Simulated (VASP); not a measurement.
# NbN with LDA: from relaxation to properties, part 3 of 6

What structure does NbN take at this level, and what are its properties? The start is a cell from a database of measured crystal structures.

VASP 6.6.1; LDA; plane waves and PAW (Nb_sv, N).

So far. Step 3 (Second relaxation): It ends with forces that vanish by symmetry and a pressure of -0.01 GPa. The volume moved by only 0.01 %, so the volume is settled. Step 4 (Single point with fields (LDA)): In this run the pressure is 0.01 GPa, small enough to go on.

### Step 5. Band structure (LDA)

Levels along the symmetry lines show where the bands peak and cross; KPOINTS_OPT computes them in the converged potential.

File INCAR:

```
SYSTEM = NbN
PREC = Accurate
ENCUT = 520
EDIFF = 1E-06
NELM = 100
ISMEAR = 0
SIGMA = 0.05
LREAL = .FALSE.
ALGO = Normal
GGA = CA
NBANDS = 32
LASPH = .TRUE.
LORBIT = 11
LWAVE = .FALSE.
LCHARG = .FALSE.
KPAR = 4
```

File POSCAR:

```
NbN
1.0
    2.9441448921      0.0000000000      0.0000000000
   -1.4720724460      2.5497042690      0.0000000000
    0.0000000000      0.0000000000      5.4683863589
Nb N
2 2
Direct
    0.3333333333      0.6666666667      0.2500000000
    0.6666666667      0.3333333333      0.7500000000
    0.0000000000      0.0000000000      0.0000000000
    0.0000000000      0.0000000000      0.5000000000
```

File KPOINTS:

```
Automatic mesh
0
Gamma
8 8 4
0 0 0
```

File KPOINTS_OPT:

```
Line mode
16
Line-mode
Reciprocal
  0.00000000   0.00000000   0.00000000 GAMMA
  0.50000000   0.00000000   0.00000000 M

  0.50000000   0.00000000   0.00000000 M
  0.33333333   0.33333333   0.00000000 K

  0.33333333   0.33333333   0.00000000 K
  0.00000000   0.00000000   0.00000000 GAMMA

  0.00000000   0.00000000   0.00000000 GAMMA
  0.00000000   0.00000000   0.50000000 A

  0.00000000   0.00000000   0.50000000 A
  0.50000000   0.00000000   0.50000000 L

  0.50000000   0.00000000   0.50000000 L
  0.33333333   0.33333333   0.50000000 H

  0.33333333   0.33333333   0.50000000 H
  0.00000000   0.00000000   0.50000000 A

  0.50000000   0.00000000   0.50000000 L
  0.50000000   0.00000000   0.00000000 M

  0.33333333   0.33333333   0.00000000 K
  0.33333333   0.33333333   0.50000000 H
```

Potentials, in the order of the species: Nb_sv and N (LDA family, release 64).

The run is started by

```sh
$ mpirun -np 4 vasp_std
```

The log of the run:

```text
[... set-up lines as in an earlier step ...]
 entering main loop
       N       E                     dE             d eps       ncg     rms          rms(c)
DAV:   1     0.399100247657E+03    0.39910E+03   -0.18796E+04  1920   0.121E+03
DAV:   2    -0.197944026505E+02   -0.41889E+03   -0.40089E+03  2008   0.477E+02
DAV:   3    -0.508957925551E+02   -0.31101E+02   -0.29867E+02  3416   0.110E+02
DAV:   4    -0.525647173495E+02   -0.16689E+01   -0.16448E+01  2976   0.201E+01
DAV:   5    -0.526296028469E+02   -0.64885E-01   -0.64852E-01  2800   0.441E+00    0.183E+01
DAV:   6    -0.466024682040E+02    0.60271E+01   -0.12901E+01  2840   0.306E+01    0.631E+00
DAV:   7    -0.463527078709E+02    0.24976E+00   -0.13989E+00  2952   0.911E+00    0.411E+00
DAV:   8    -0.463112484392E+02    0.41459E-01   -0.32156E-01  2880   0.353E+00    0.805E-01
DAV:   9    -0.463063767628E+02    0.48717E-02   -0.28104E-02  2896   0.120E+00    0.459E-01
DAV:  10    -0.463066490085E+02   -0.27225E-03   -0.44984E-03  2816   0.564E-01    0.866E-02
DAV:  11    -0.463065771509E+02    0.71858E-04   -0.48969E-04  2864   0.212E-01    0.400E-02
DAV:  12    -0.463065692911E+02    0.78597E-05   -0.19144E-05  2376   0.343E-02    0.426E-03
DAV:  13    -0.463065692354E+02    0.55737E-07   -0.12847E-06  1848   0.106E-02
   1 F= -.46306569E+02 E0= -.46306514E+02  d E =-.110700E-03
 Start KPOINTS_OPT (optional k-point list driver)
k-point batch [1-30\144]
       N       E                     dE             ncg
DAV:   1     0.633212964429E+04   -0.27288E+05     1936
DAV:   2    -0.633949973343E+04   -0.12672E+05     1960
DAV:   3    -0.731136274683E+04   -0.97186E+03     3544
DAV:   4    -0.734916865454E+04   -0.37806E+02     2832
DAV:   5    -0.735075429557E+04   -0.15856E+01     2752
DAV:   6    -0.735078157693E+04   -0.27281E-01     2808
DAV:   7    -0.735078250770E+04   -0.93076E-03     2816
DAV:   8    -0.735078252429E+04   -0.16597E-04     2616
DAV:   9    -0.735078252456E+04   -0.26532E-06     1504
[...]
k-point batch [121-144\144]
       N       E                     dE             ncg
DAV:   1     0.140108765447E+05   -0.33861E+05     1552
DAV:   2     0.420844648354E+04   -0.98024E+04     1576
DAV:   3     0.349731883150E+04   -0.71113E+03     2704
DAV:   4     0.346099428370E+04   -0.36325E+02     2464
DAV:   5     0.345971270073E+04   -0.12816E+01     2072
DAV:   6     0.345968105839E+04   -0.31642E-01     2352
DAV:   7     0.345968002443E+04   -0.10340E-02     2168
DAV:   8     0.345967997441E+04   -0.50013E-04     2176
DAV:   9     0.345967997357E+04   -0.84389E-06     1264
```

Wall time 47 s (4 MPI ranks of AMD EPYC 7R43, shared host); peak memory 0.59 GiB; 3 min of CPU time.

OUTCAR, selected parts (step 5):

```text
   k-points           NKPTS =     30   k-points in BZ     NKDIM =     30   number of bands    NBANDS=     32

   NELECT =      36.0000    total number of electrons

 E-fermi :  14.0111

 k-point     1 :       0.0000    0.0000    0.0000
  band No.  band energies     occupation
    ...
     15       9.6768      2.00000
     16      10.9593      2.00000
     17      11.1660      2.00000
     18      12.8081      2.00000
     19      12.8081      2.00000
     20      14.1789      0.00000
     21      14.1789      0.00000
     22      14.6277      0.00000
     23      16.6720      0.00000
     24      17.6232      0.00000
    ...

  Total       -0.0181157     -0.0181157      0.0167561     -0.0000000      0.0000000     -0.0000000
  in kB       -0.7070632     -0.7070632      0.6539977     -0.0000000      0.0000000     -0.0000000
  external PRESSURE =      -0.2533762 kB  Pullay stress =       0.0000000 kB

  FREE ENERGIE OF THE ION-ELECTRON SYSTEM (eV)
  ---------------------------------------------------
  free  energy   TOTEN  =       -46.3065692354 eV

  energy  without entropy=      -46.3064585351  energy(sigma->0) =      -46.30651389

[... 10 parts as in an earlier step ...]

[... 7 further parts left out ...]
```

Spin-orbit coupling is off here; it would split degenerate levels.

Numbers from this step:

* bands: 32
* pressure: -0.02534 GPa

Electronic bands along the path, in eV, zero at the Fermi level; # counts the bands kept:

```tsv
point	#5	#6	#7	#8	#9	#10	#11	#12
Γ	-4.33	-3.05	-2.85	-1.20	-1.20	0.17	0.17	0.62
0.47 of the way	-4.66	-3.56	-3.35	-1.35	0.44	1.38	1.86	2.84
M	-4.18	-3.72	-3.69	0.63	1.40	1.80	3.15	3.43
0.47 of the way	-5.02	-4.45	-2.81	0.16	2.25	2.52	2.67	2.84
K	-6.62	-5.22	-0.91	-0.91	2.00	2.15	2.15	3.47
0.47 of the way	-4.56	-4.06	-3.26	-1.02	1.16	1.99	2.19	2.78
Γ	-4.33	-3.05	-2.85	-1.20	-1.20	0.17	0.17	0.62
0.53 of the way	-4.70	-4.70	-1.17	-0.46	-0.46	0.49	0.56	0.56
A	-5.14	-5.14	-0.06	-0.06	0.61	0.61	0.61	0.61
0.53 of the way	-5.14	-5.14	-1.75	-1.75	1.08	1.08	1.83	1.83
L	-5.35	-5.35	-1.40	-1.40	2.90	2.90	3.45	3.45
0.47 of the way	-5.21	-5.21	-1.22	-1.22	2.33	2.33	3.60	3.60
H	-5.07	-5.07	-0.74	-0.74	1.70	1.70	3.50	3.50
0.53 of the way	-5.12	-5.12	-1.96	-1.96	1.60	1.60	1.72	1.72
A	-5.14	-5.14	-0.06	-0.06	0.61	0.61	0.61	0.61
jump to L	-5.35	-5.35	-1.40	-1.40	2.90	2.90	3.45	3.45
0.47 of the way	-5.45	-4.33	-2.65	-0.22	2.29	2.36	3.33	3.35
M	-4.18	-3.72	-3.69	0.63	1.40	1.80	3.15	3.43
jump to K	-6.62	-5.22	-0.91	-0.91	2.00	2.15	2.15	3.47
0.47 of the way	-5.72	-5.57	-0.84	-0.84	1.95	1.95	2.57	3.68
H	-5.07	-5.07	-0.74	-0.74	1.70	1.70	3.50	3.50
```

Of the projections kept (Nb, N), the largest for each band there; the rest of the weight can lie on other orbitals:

```tsv
point	#5	#6	#7	#8	#9	#10	#11	#12
Γ	N 0.72	Nb 1.00	N 0.94	Nb 1.00	Nb 1.00	Nb 1.00	Nb 1.00	Nb 0.69
M	Nb 0.98	N 0.84	N 0.87	Nb 0.80	Nb 0.81	Nb 1.00	Nb 0.97	Nb 0.77
K	N 0.62	N 0.61	Nb 0.83	Nb 0.83	Nb 0.91	Nb 0.95	Nb 0.95	Nb 0.83
Γ	N 0.72	Nb 1.00	N 0.94	Nb 1.00	Nb 1.00	Nb 1.00	Nb 1.00	Nb 0.69
A	N 0.56	N 0.56	Nb 0.66	Nb 0.66	Nb 0.93	Nb 0.93	Nb 0.93	Nb 0.93
L	N 0.63	N 0.63	Nb 0.70	Nb 0.70	Nb 0.94	Nb 0.94	Nb 0.87	Nb 0.87
```

There is no gap at this level.

### Step 6. Density of states (LDA)

A density of states needs more k-points than a total energy; ISMEAR = -5 takes tetrahedra, and LORBIT projects the states on the PAW spheres. The mesh is finer than in the run before.

INCAR, as its differences from that of step 5:

```diff
@@ -5,3 +5,3 @@
 NELM = 100
-ISMEAR = 0
+ISMEAR = -5
 SIGMA = 0.05
@@ -16 +16,2 @@
 KPAR = 4
+NEDOS = 2001
```

POSCAR is that of step 5.

File KPOINTS:

```
Automatic mesh
0
Gamma
11 11 5
0 0 0
```

The run is started by

```sh
$ mpirun -np 4 vasp_std
```

The log of the run:

```text
[... set-up lines as in an earlier step ...]
 entering main loop
       N       E                     dE             d eps       ncg     rms          rms(c)
DAV:   1     0.402274164679E+03    0.40227E+03   -0.18683E+04  3072   0.121E+03
DAV:   2    -0.188969583587E+02   -0.42117E+03   -0.40165E+03  3200   0.481E+02
DAV:   3    -0.506830302981E+02   -0.31786E+02   -0.30644E+02  5384   0.114E+02
DAV:   4    -0.525415248694E+02   -0.18585E+01   -0.18329E+01  4808   0.215E+01
DAV:   5    -0.526223530864E+02   -0.80828E-01   -0.80916E-01  4352   0.450E+00    0.183E+01
DAV:   6    -0.465926486798E+02    0.60297E+01   -0.13184E+01  4536   0.307E+01    0.633E+00
DAV:   7    -0.463367702936E+02    0.25588E+00   -0.14570E+00  4720   0.925E+00    0.413E+00
DAV:   8    -0.462967061243E+02    0.40064E-01   -0.33838E-01  4648   0.357E+00    0.856E-01
DAV:   9    -0.462911418709E+02    0.55643E-02   -0.28717E-02  4544   0.120E+00    0.475E-01
DAV:  10    -0.462912753111E+02   -0.13344E-03   -0.46050E-03  4608   0.577E-01    0.868E-02
DAV:  11    -0.462912302331E+02    0.45078E-04   -0.46670E-04  4576   0.211E-01    0.372E-02
DAV:  12    -0.462912229583E+02    0.72748E-05   -0.19333E-05  3888   0.346E-02    0.395E-03
DAV:  13    -0.462912241085E+02   -0.11502E-05   -0.12696E-06  2824   0.107E-02    0.285E-03
DAV:  14    -0.462912229692E+02    0.11393E-05   -0.24216E-07  2640   0.566E-03    0.944E-04
DAV:  15    -0.462912231123E+02   -0.14311E-06   -0.90374E-08  2392   0.402E-03
   1 F= -.46291223E+02 E0= -.46291223E+02  d E =0.000000E+00
 -----------------------------------------------------------------------------
|                                                                             |
|           W    W    AA    RRRRR   N    N  II  N    N   GGGG   !!!           |
|           W    W   A  A   R    R  NN   N  II  NN   N  G    G  !!!           |
|           W    W  A    A  R    R  N N  N  II  N N  N  G       !!!           |
|           W WW W  AAAAAA  RRRRR   N  N N  II  N  N N  G  GGG   !            |
|           WW  WW  A    A  R   R   N   NN  II  N   NN  G    G                |
|           W    W  A    A  R    R  N    N  II  N    N   GGGG   !!!           |
|                                                                             |
|     Tetrahedron method does not include variations of the Fermi             |
|     occupations, so forces and stress will be inaccurate. We suggest        |
|     using a different smearing scheme ISMEAR = 1 or 2 for metals in         |
|     relaxations.                                                            |
|                                                                             |
 -----------------------------------------------------------------------------
```

Elapsed: 25 s, on 4 MPI ranks; peak memory 0.59 GiB; 84 s of CPU time.

Parts of OUTCAR (step 6):

```text
   k-points           NKPTS =     48   k-points in BZ     NKDIM =     48   number of bands    NBANDS=     32

   NELECT =      36.0000    total number of electrons

 E-fermi :  13.9424

 k-point     1 :       0.0000    0.0000    0.0000
  band No.  band energies     occupation
    ...
     15       9.6743      2.00000
     16      10.9617      2.00000
     17      11.1621      2.00000
     18      12.8090      2.00000
     19      12.8090      2.00000
     20      14.1802      0.00000
     21      14.1802      0.00000
     22      14.6290      0.00000
     23      16.6730      0.00000
     24      17.6226      0.00000
    ...

  Total       -0.0953487     -0.0953487      0.2957389     -0.0000000      0.0000000      0.0000000
  in kB       -3.7214938     -3.7214938     11.5427926     -0.0000000      0.0000000      0.0000000
  external PRESSURE =       1.3666017 kB  Pullay stress =       0.0000000 kB

 POSITION                                       TOTAL-FORCE (eV/Angst)
 -----------------------------------------------------------------------------------
     -0.00000      1.69980      1.36710         0.000000     -0.000000      0.000000
      1.47207      0.84990      4.10129        -0.000000      0.000000      0.000000
      0.00000      0.00000      0.00000         0.000000     -0.000000      0.000000
      0.00000      0.00000      2.73419         0.000000     -0.000000      0.000000
 -----------------------------------------------------------------------------------
    total drift:                               -0.000000      0.000000     -0.000000

  FREE ENERGIE OF THE ION-ELECTRON SYSTEM (eV)
  ---------------------------------------------------
  free  energy   TOTEN  =       -46.2912231123 eV

  energy  without entropy=      -46.2912231123  energy(sigma->0) =      -46.29122311

[... 7 parts as in an earlier step ...]

[... 9 further parts left out ...]
```

With tetrahedra the forces and stress of a metal are not exact derivatives of the energy.

Numbers from this step:

| Quantity | Value |
| --- | --- |
| SCF cycles | 15 |
| irreducible k-points | 48 |
| free energy (TOTEN) | -46.29 eV |
| Fermi energy | 13.94 eV |
| pressure | 0.1367 GPa |
| DOS at the Fermi level | 0.7671 states/eV/cell |

The density of states has structure finer than the step of the table below, so its rows give means over 0.5 eV, whole bins alone (the curve runs from -12.0 to 3.65 eV). Peaks (eV: height): total -6.74: 4.99, -6.09: 5.46, -4.89: 7.19, 3.49: 6.85; Nb d -6.09: 1.30, -4.89: 1.38, 1.96: 3.24, 3.49: 4.54; N p -6.74: 1.79, -6.09: 2.04, -4.89: 3.08, 3.49: 0.856; Nb p -6.74: 0.230, -6.09: 0.129, -5.37: 0.130, -4.89: 0.289; N s 3.49: 0.303.

States under -12.0 eV and over 3.7 eV are left out. The density of states by energy, zero at the Fermi level; means over each step; values in states/eV/cell:

```tsv
energy (eV)	total	Nb d	N p	Nb p	N s	Nb s
-9.5	0	0	0	0	0	0
-9.0	0.0160	0.00222	0.00467	1.1e-4	8.3e-5	0.00203
-8.5	0.463	0.0768	0.139	0.00485	0.00262	0.0446
-8.0	1.90	0.358	0.598	0.0307	0.0130	0.131
-7.5	2.41	0.494	0.786	0.0641	0.0198	0.106
-7.0	3.83	0.872	1.33	0.151	0.0168	0.0799
-6.5	2.76	0.642	1.00	0.100	0.00958	0.0406
-6.0	3.16	0.768	1.18	0.0735	0.0140	0.0587
-5.5	2.17	0.498	0.868	0.0668	0.00400	0.0120
-5.0	4.03	0.835	1.69	0.147	0.00856	0.0136
-4.5	2.39	0.468	1.03	0.0849	0.00599	0.0106
-4.0	0.763	0.132	0.357	0.0258	0.00162	0.00291
-3.5	0.295	0.0835	0.103	0.00801	8.3e-4	0.00187
-3.0	0.799	0.373	0.128	0.0164	0.00181	0.00661
-2.5	1.09	0.542	0.158	0.0206	0.00170	0.00793
-2.0	1.32	0.675	0.188	0.0271	0.00162	0.00842
-1.5	1.31	0.770	0.140	0.0170	0.00169	0.00902
-1.0	1.56	0.920	0.156	0.0329	0.00217	0.00849
-0.5	1.29	0.793	0.109	0.0310	0.00172	0.00483
0.0	0.845	0.548	0.0598	0.0221	0.00128	0.00215
0.5	0.538	0.404	0.0195	0.00588	7.6e-4	8.0e-4
1.0	1.35	0.984	0.0950	0.00506	0.00996	0.00883
1.5	2.47	1.67	0.249	0.00993	0.0387	0.0313
2.0	3.87	2.78	0.308	0.0187	0.0695	0.0359
2.5	3.31	2.40	0.259	0.0231	0.0840	0.0272
3.0	3.99	2.71	0.406	0.0323	0.159	0.0420
```

The finer mesh and the other smearing move the Fermi level by -0.07 eV from the 8×8×4 run, one measure of the sampling error in the zero of the bands above. Of the states within 0.3 eV of the Fermi level, the largest shares in the PAW spheres are Nb d 65 % and N p 7 %. The rest lies in smaller channels or between the spheres.

[end of part 3 of 6]

[Lines on the potential files, build, host, timing and source positions are cut from VASP's logs without a mark.]

[Logs are printed without paths, hosts, clocks, repeated set-up lines and the standing remarks that a program may print on its own settings, such as how far it seeks lower states.]

[Hosts, paths, dates, database ids (printed as entryN), source tags and the programs' standing remarks are cut or masked in the printed files.]

[A measured line is paired with the nearest computed mode of its activity, which favours agreement.]

[In band tables of VASP the shares of atoms and orbitals are scaled to a sum of 1 inside the atoms' spheres.]
